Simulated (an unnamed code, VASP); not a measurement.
# Cross-check of Ca11Al10O26 (glassy 69CaO-31Al2O3 (mol %)) between VASP and the unnamed code

Wanted: the spread between two codes on one cell, functional and k mesh. Of the first pair: The structure shown is the start of the unnamed-code relaxation below; VASP solves that cell, so the two are compared at the walk's first step.

Main program and level: unnamed code; plane waves, with VASP 6.6.1 beside it; PBEsol.

## Step 1: The structure

The cell holds 141 atoms: 33 Ca, 30 Al and 78 O. Cell: a = 12.384 Å, b = 12.035 Å, c = 12.119 Å, α = 88.4°, β = 90.5°, γ = 91.5°. As first built, before any earlier steps moved the atoms or strained the cell (in the runner's words): 141 atoms (33 Ca, 30 Al, 78 O) placed at random at 3.31 g/cm^3, melted at 4000 K for 10 ps at fixed volume with the Morse and Coulomb pair potential with partial charges (Pedone, Malavasi, Menziani, Cormack and Segre, J. Phys. Chem. B 110, 11780 (2006)). Quenched from 4000 K to 300 K at 30 K/ps and fixed volume, held 10 ps at zero pressure, then minimised at fixed cell.

## Step 2: unnamed code: relaxation, PBEsol

The unnamed code runs on its default PAW (the set named soft_2) files.

The two programs are compared at the cell with which this relaxation starts, whose forces are those of its first step.

Input file input.yaml:

```yaml
crystal:
  lattice:
    - [12.38241, -0.16181, -0.05484]
    - [-0.16181, 12.03241, 0.16744]
    - [-0.05484, 0.16744, 12.11785]
  atoms:
    - { symbol: Ca, position: [0.71968, 0.27729, 0.62152] }
    - { symbol: Ca, position: [0.12001, 0.76239, 0.54422] }
    - { symbol: Ca, position: [0.18962, 0.05181, 0.76496] }
    - { symbol: Ca, position: [0.71373, 0.46068, 0.37882] }
    - { symbol: Ca, position: [0.97856, 0.97903, 0.6564] }
    - { symbol: Ca, position: [0.94497, 0.20915, 0.53389] }
    - { symbol: Ca, position: [0.85619, 0.25999, 0.29142] }
    - { symbol: Ca, position: [0.47596, 0.96374, 0.41257] }
    - { symbol: Ca, position: [0.25998, 0.91774, 0.08748] }
    - { symbol: Ca, position: [0.46182, 0.15298, 0.60862] }
    - { symbol: Ca, position: [0.47427, 0.20065, 0.05373] }
    - { symbol: Ca, position: [0.41681, 0.7066, 0.17272] }
    - { symbol: Ca, position: [0.67716, 0.084, 0.93793] }
    - { symbol: Ca, position: [0.09364, 0.29047, 0.7294] }
    - { symbol: Ca, position: [0.55366, 0.72826, 0.93014] }
    - { symbol: Ca, position: [0.86618, 0.70489, 0.3455] }
    - { symbol: Ca, position: [0.54936, 0.3302, 0.8436] }
    - { symbol: Ca, position: [0.01906, 0.38561, 0.01873] }
    - { symbol: Ca, position: [0.91305, 0.4707, 0.51701] }
    - { symbol: Ca, position: [0.69119, 0.58601, 0.17027] }
    - { symbol: Ca, position: [0.69868, 0.59347, 0.6955] }
    - { symbol: Ca, position: [0.06743, 0.75207, 0.16485] }
    - { symbol: Ca, position: [0.0163, 0.94839, 0.96936] }
    - { symbol: Ca, position: [0.91041, 0.64023, 0.98898] }
    - { symbol: Ca, position: [0.19886, 0.60082, 0.00181] }
    - { symbol: Ca, position: [0.69155, 0.97862, 0.68219] }
    - { symbol: Ca, position: [0.94155, 0.96403, 0.38236] }
    - { symbol: Ca, position: [0.57963, 0.23048, 0.31566] }
    - { symbol: Ca, position: [0.11036, 0.08874, 0.2292] }
    - { symbol: Ca, position: [0.44743, 0.9597, 0.85484] }
[... 105 atom lines left out ...]
    - { symbol: O, position: [0.80575, 0.31243, 0.45905] }
    - { symbol: O, position: [0.845, 0.04065, 0.52307] }
    - { symbol: O, position: [0.13345, 0.78499, 0.96682] }
    - { symbol: O, position: [0.40101, 0.62438, 0.34896] }
    - { symbol: O, position: [0.14509, 0.65003, 0.79048] }
    - { symbol: O, position: [0.74083, 0.43329, 0.80761] }
kpoints:
  mp_grid: { grid: [1, 1, 1] }
hamiltonian:
  xc: pbesol
scf:
  occupations: { method: fixed }
output:
  forces: true
  eigenvalues: true
  stress: true
relax:
  f_tol: 0.05
  max_steps: 70
```

Command:

```console
dft run input.yaml --threads 4 --pin off --max-ram 8192MiB --backend cpu --events-out ev --progress --plain --runs-dir out
```

Numbers of over 12 decimals in the logs are rounded to 6 here.

Output:

```text
Warning: output.stress: scf.convergence.dr2_threshold = 1e-7 eV (the SCF's general default) is looser than the 1.08e-8 eV advised for a printed stress (1e-10 eV for each atom of the cell: 141, of which 108 are counted). What an SCF threshold leaves in a stress goes as its square root, and in the free energy as the threshold itself, and one threshold admits the most on a small cell: [figures from the program's tests c [...]
Engine: dft, aarch64-unknown-linux-gnu
Pseudopotentials: kind: paw
Pseudopotential: Ca, paw, valence charge 10, recommended cutoff 420 eV (normal), Ca.paw
Pseudopotential: Al, paw, valence charge 3, recommended cutoff 420 eV (normal), Al.paw
Pseudopotential: O, paw, valence charge 6, recommended cutoff 420 eV (normal), O.paw
Functional definition: PBEsol
  exchange = pbesol_x
  correlation = pbesol_c
Crystal: 141 atoms, lattice volume = 1804.744 Å³
Basis set: ecut = 420 eV, 35271 PW (Γ), exchange–correlation on 180×162×180 points (8 copies of the dense FFT grid, shifted against one another)
Bands: 585, of which v1, the nominal top of the filled ones, is band 444 counted from 1 (443 counted from 0)
Symmetry: 1 space group operations
Space group: P1 (ITA 1), of the structure as read, at distance tolerance 1.2e-4 Å
k-points: 1
Non-local potential: Ca, projectors of the file, l = 0: 3, l = 1: 2, l = 2: 2
Non-local potential: Al, projectors of the file, l = 0: 2, l = 1: 2, l = 2: 1
Non-local potential: O, projectors of the file, l = 0: 2, l = 1: 2, l = 2: 1
PAW form: soft (Blöchl's): semilocal exchange-correlation on the pseudo side does not see the compensation charge
PAW frozen core: Ca, regenerated for the run's functional, and the local potential with it (the file was generated under x = pbe(κ = 0.804, μ = 0.219515), c = pbe(β = 0.066725))
PAW frozen core: Al, regenerated for the run's functional, and the local potential with it (the file was generated under x = pbe(κ = 0.804, μ = 0.219515), c = pbe(β = 0.066725))
PAW frozen core: O, regenerated for the run's functional, and the local potential with it (the file was generated under x = pbe(κ = 0.804, μ = 0.219515), c = pbe(β = 0.066725))
PAW one-centre angular grid: Ca, 110 points (default); XC on 64 Gauss nodes
PAW one-centre angular grid: Al, 110 points (default); XC on 64 Gauss nodes
PAW one-centre angular grid: O, 110 points (default); XC on 64 Gauss nodes
Initial density: superposition of atomic densities (neutral atoms: chi_scale 0, normalization atom), corrected by the library's trained network
Initial wavefunctions: pseudopotential atomic-orbital guess
Functional: x = pbesol(κ = 0.804, μ = 0.123457), c = pbesol(β = 0.046)
SCF iter   1: F=—  HF=-118892.584240 eV  |F-HF|=—  |Δ(HF+E_count)|=         —  Δρ=1.34e-2  dr2=2.77e0  ethr=1.77e-3  ⟨swp⟩=5.0  Hψ=1980  notcnv=0  defer=138
preconditioner: auto → Resta (q_TF=auto, 2.424 Å⁻¹)  ε∞=3.6  [insulator: Δε(μ)=3.081 eV  Ē_g=15.655 eV  n_scr=446 (ndim 8)  ℏωp=25.1 eV  f_vac=0.021  ε∞_Penn≈3.6]
SCF iter   2: F=—  HF=-118891.872996 eV  |F-HF|=—  |Δ(HF+E_count)|=   7.11e-1  Δρ=3.35e-3  dr2=1.20e-1  ethr=3.12e-4  ⟨swp⟩=3.0  Hψ=935  notcnv=0  defer=138
SCF iter   3: F=—  HF=-118891.850059 eV  |F-HF|=—  |Δ(HF+E_count)|=   2.29e-2  Δρ=1.15e-3  dr2=2.15e-2  ethr=1.35e-5  ⟨swp⟩=3.0  Hψ=719  notcnv=0  defer=139
SCF iter   4: F=—  HF=-118891.856184 eV  |F-HF|=—  |Δ(HF+E_count)|=   6.12e-3  Δρ=6.78e-4  dr2=7.58e-3  ethr=2.42e-6  ⟨swp⟩=2.0  Hψ=825  notcnv=0  defer=139
SCF iter   5: F=—  HF=-118891.855315 eV  |F-HF|=—  |Δ(HF+E_count)|=   8.69e-4  Δρ=1.54e-4  dr2=4.16e-4  ethr=8.53e-7  ⟨swp⟩=2.0  Hψ=688  notcnv=0  defer=139
SCF iter   6: F=—  HF=-118891.855495 eV  |F-HF|=—  |Δ(HF+E_count)|=   1.80e-4  Δρ=1.10e-4  dr2=1.91e-4  ethr=4.68e-8  ⟨swp⟩=2.0  Hψ=845  notcnv=0  defer=139
SCF iter   7: F=-118891.855484 eV  HF=-118891.855478 eV  |F-HF|=6.14e-6  |Δ(HF+E_count)|=   1.72e-5  Δρ=2.49e-5  dr2=1.05e-5  ethr=7.04e-9  ⟨swp⟩=16.0  Hψ=4042  notcnv=0
[...]
- { symbol: Al, position: [0.542607, 0.434870, 0.546970] }
    - { symbol: Al, position: [0.348970, 0.284172, 0.391875] }
    - { symbol: Al, position: [0.783038, 0.809123, 0.118156] }
    - { symbol: Al, position: [0.772283, 0.818825, 0.865598] }
    - { symbol: Al, position: [0.345547, 0.394362, 0.640441] }
    - { symbol: Al, position: [0.352273, 0.878384, 0.636521] }
    - { symbol: Al, position: [0.359522, 0.126928, 0.245786] }
    - { symbol: Al, position: [0.710785, 0.523659, 0.917363] }
    - { symbol: Al, position: [0.922916, 0.161486, 0.076178] }
    - { symbol: Al, position: [0.767617, 0.016190, 0.215683] }
    - { symbol: Al, position: [0.384503, 0.646489, 0.498127] }
    - { symbol: Al, position: [0.844780, 0.773845, 0.630320] }
    - { symbol: Al, position: [0.608314, 0.774702, 0.381134] }
    - { symbol: Al, position: [0.295444, 0.359200, 0.901937] }
    - { symbol: Al, position: [0.176301, 0.794000, 0.820741] }
    - { symbol: Al, position: [0.155476, 0.498220, 0.533457] }
    - { symbol: Al, position: [0.714527, 0.040718, 0.455635] }
    - { symbol: Al, position: [0.460020, 0.502389, 0.028449] }
    - { symbol: Al, position: [0.882094, 0.396161, 0.796272] }
    - { symbol: Al, position: [0.236716, 0.891319, 0.356507] }
    - { symbol: Al, position: [0.012399, 0.517163, 0.242580] }
    - { symbol: Al, position: [0.190838, 0.152605, 0.994082] }
    - { symbol: Al, position: [0.232916, 0.625477, 0.311615] }
    - { symbol: Al, position: [0.018025, 0.596964, 0.732468] }
    - { symbol: Al, position: [0.537746, 0.932442, 0.151906] }
    - { symbol: Al, position: [0.438225, 0.489183, 0.309710] }
    - { symbol: Al, position: [0.557500, 0.769102, 0.629306] }
    - { symbol: Al, position: [0.892415, 0.147012, 0.842702] }
    - { symbol: Al, position: [0.101932, 0.302440, 0.357617] }
    - { symbol: O, position: [0.493504, 0.521479, 0.172917] }
    - { symbol: O, position: [0.678322, 0.479079, 0.558253] }
    - { symbol: O, position: [0.871617, 0.291770, 0.102973] }
    - { symbol: O, position: [0.343485, 0.286962, 0.542813] }
    - { symbol: O, position: [0.076654, 0.383512, 0.235885] }
    - { symbol: O, position: [0.064846, 0.180834, 0.058920] }
    - { symbol: O, position: [0.770983, 0.137374, 0.764145] }
    - { symbol: O, position: [0.220286, 0.220997, 0.344173] }
    - { symbol: O, position: [0.890260, 0.511918, 0.325113] }
    - { symbol: O, position: [0.337257, 0.728413, 0.609684] }
    - { symbol: O, position: [0.780139, 0.485525, 0.037022] }
    - { symbol: O, position: [0.196536, 0.420369, 0.980534] }
    - { symbol: O, position: [0.234695, 0.605804, 0.464641] }
    - { symbol: O, position: [0.539538, 0.324298, 0.648372] }
    - { symbol: O, position: [0.742740, 0.665973, 0.877389] }
    - { symbol: O, position: [0.885890, 0.645201, 0.687710] }
    - { symbol: O, position: [0.653097, 0.907795, 0.435404] }
    - { symbol: O, position: [0.629587, 0.112101, 0.544033] }
    - { symbol: O, position: [0.647671, 0.266742, 0.00867629] }
    - { symbol: O, position: [0.970365, 0.505378, 0.842076] }
    - { symbol: O, position: [0.247655, 0.775894, 0.270507] }
    - { symbol: O, position: [0.113384, 0.872850, 0.711234] }
    - { symbol: O, position: [0.671527, 0.982918, 0.112790] }
    - { symbol: O, position: [0.525203, 0.837898, 0.270912] }
[...]
- { symbol: O, position: [0.702233, 0.769229, 0.619459] }
    - { symbol: O, position: [0.926844, 0.808079, 0.514863] }
    - { symbol: O, position: [0.807535, 0.312836, 0.459324] }
    - { symbol: O, position: [0.844842, 0.039657, 0.520477] }
    - { symbol: O, position: [0.138525, 0.786257, 0.966652] }
    - { symbol: O, position: [0.401079, 0.624562, 0.349652] }
    - { symbol: O, position: [0.141513, 0.653660, 0.788107] }
    - { symbol: O, position: [0.743236, 0.434322, 0.808157] }
```

Wall time 4.1 min (4 threads of Arm Neoverse V1, shared host); peak memory 2.9 GiB.

## Step 3: VASP: single point, PBEsol, start cell, pair 1

The same cell, functional and mesh now go to VASP, with its own data sets.

Lines of VASP's logs that name or quote its potential files are left out.

Input file INCAR:

```
SYSTEM = Ca11Al10O26
PREC = Accurate
ENCUT = 520
EDIFF = 1E-06
NELM = 120
ISMEAR = 0
SIGMA = 0.01
LREAL = Auto
ALGO = Normal
GGA = PS
NBANDS = 542
LORBIT = 11
LWAVE = .FALSE.
LCHARG = .FALSE.
ISIF = 2
LASPH = .TRUE.
GGA_COMPAT = .FALSE.
EFERMI = MIDGAP
```

Input file POSCAR:

```
Ca11Al10O26
1.0
   12.3824100000     -0.1618100000     -0.0548400000
   -0.1618100000     12.0324100000      0.1674400000
   -0.0548400000      0.1674400000     12.1178500000
Ca Al O
33 30 78
Direct
    0.7196783556      0.2772914585      0.6215159850
    0.1200095304      0.7623905129      0.5442159009
    0.1896184631      0.0518098959      0.7649561290
    0.7137315587      0.4606773696      0.3788217563
    0.9785586407      0.9790335653      0.6563981874
    0.9449712569      0.2091527150      0.5338902275
    0.8561864065      0.2599931068      0.2914229848
    0.4759629389      0.9637416973      0.4125676500
    0.2599814537      0.9177396424      0.0874817775
    0.4618188730      0.1529800724      0.6086237380
    0.4742707099      0.2006534786      0.0537316098
    0.4168095708      0.7066019542      0.1727158205
    0.6771563880      0.0840001312      0.9379279554
    0.0936409776      0.2904672267      0.7294032719
    0.5536603164      0.7282618179      0.9301421104
    0.8661807376      0.7048884446      0.3454965056
    0.5493593959      0.3302031091      0.8436016010
    0.0190611654      0.3856125235      0.0187309096
    0.9130465758      0.4707013646      0.5170106279
    0.6911869362      0.5860115532      0.1702680688
    0.6986823122      0.5934720925      0.6954983575
    0.0674289516      0.7520694184      0.1648536085
    0.0162988453      0.9483908193      0.9693629868
    0.9104068963      0.6402306702      0.9889812542
    0.1988560626      0.6008168132      0.0018076226
    0.6915505121      0.9786214115      0.6821890237
    0.9415500551      0.9640320899      0.3823629664
    0.5796290651      0.2304805121      0.3156579097
    0.1103604705      0.0887420250      0.2291985132
    0.4474305122      0.9596966867      0.8548418635
[... 105 atom lines left out ...]
    0.8057501636      0.3124324597      0.4590479044
    0.8450021370      0.0406525090      0.5230658129
    0.1334505542      0.7849889832      0.9668200112
    0.4010097694      0.6243767888      0.3489600652
    0.1450873576      0.6500292665      0.7904798038
    0.7408331850      0.4332921065      0.8076083514
```

Input file KPOINTS:

```
Automatic mesh
0
Gamma
1 1 1
0 0 0
```

Potentials, in the order of the species: Ca_sv, Al and O (PBE family, release 64).

Command:

```console
export OMP_NUM_THREADS=3
mpirun -np 1 vasp_gam
```

Output:

```text
[banner, memory and clock lines left out]
running    1 mpi-ranks, on    1 nodes
[...]
Offloading initialized ...    1 GPUs detected
[...]
|                                                                             |
|               ----> ADVICE to this user running VASP <----                  |
|                                                                             |
|     You enforced a specific xc type in the INCAR file but a different       |
|     [... a line on the potential file left out ...]
|     I HOPE YOU KNOW WHAT YOU ARE DOING!                                     |
|                                                                             |

 LDA part: xc-table for (Slater+PW92), standard interpolation
 POSCAR, INCAR and KPOINTS ok, starting setup
[...]
entering main loop
       N       E                     dE             d eps       ncg     rms          rms(c)
DAV:   1     0.119264506948E+05    0.11926E+05   -0.50905E+05  1084   0.171E+03
DAV:   2     0.289914683593E+03   -0.11637E+05   -0.11278E+05  1282   0.505E+02
DAV:   3    -0.107459429499E+04   -0.13645E+04   -0.13557E+04  1354   0.178E+02
DAV:   4    -0.113758361369E+04   -0.62989E+02   -0.62708E+02  1416   0.375E+01
[...]
DAV:  19    -0.101551288124E+04    0.15860E-05   -0.71461E-06  1120   0.555E-03    0.539E-03
DAV:  20    -0.101551288022E+04    0.10225E-05   -0.81133E-06  1096   0.459E-03    0.311E-03
DAV:  21    -0.101551288014E+04    0.75321E-07   -0.13560E-06   712   0.235E-03
   1 F= -.10155129E+04 E0= -.10155129E+04  d E =0.000000E+00
```

OUTCAR, selected parts (step 3):

```text
  Total      -39.0867384    -38.9780657    -40.4609602     -0.1813239     -0.1267241      0.1684808
[...]
4.00990      8.80250      7.51980         0.108798      0.053255     -0.096435
      9.61970      5.72160      0.47680        -0.232425     -0.082621     -0.140455
      2.28150      5.16950     11.91870         0.165377     -0.067074     -0.087588
      2.77900      7.34900      5.72350         0.013856     -0.113477     -0.063557
      6.55840      3.94120      7.89730         0.007914      0.131404     -0.146521
      9.04020      8.05730     10.70260        -0.015262     -0.057932      0.041292
     10.81960      7.71510      8.39190         0.099413      0.146349     -0.042507
      7.94510     10.89380      5.41260        -0.036029      0.050158     -0.059252
      7.72320      1.36850      6.53990         0.139541     -0.134792     -0.096087
      7.98160      3.09790      0.08510         0.103271      0.114865      0.118605
     11.88460      6.07320     10.26360        -0.092208     -0.031072     -0.244578
      2.93190      9.31870      3.33320        -0.044348      0.017738      0.180049
      1.24020     10.57120      8.72780         0.076616     -0.074122      0.146753
      8.18530     11.70450      1.47200        -0.018002     -0.006123      0.235255
[...]
-----------------------------------------------------------------------------------
    total drift:                               -0.065479     -0.012916     -0.002792

  FREE ENERGIE OF THE ION-ELECTRON SYSTEM (eV)
  ---------------------------------------------------
  free  energy   TOTEN  =     -1015.5128801406 eV

  energy  without entropy=    -1015.5128801406  energy(sigma->0) =    -1015.51288014

[... 2 further parts left out ...]
[key lines of the parts left out:]
E-fermi :   4.5750
```

The PAW data sets were made with PBE, which is usual practice but a small mismatch for other functionals.

(Part 1 of 2 ends here.)

[Lines on the potential files, build, host, timing and source positions are cut from VASP's logs without a mark.]

[Logs are printed without paths, hosts, clocks, repeated set-up lines and the standing remarks that a program may print on its own settings, such as how far it seeks lower states.]

[Hosts, paths, dates, database ids (printed as entryN), source tags and the programs' standing remarks are cut or masked in the printed files.]

[VASP runs that did not converge can be left out without a line of their own.]
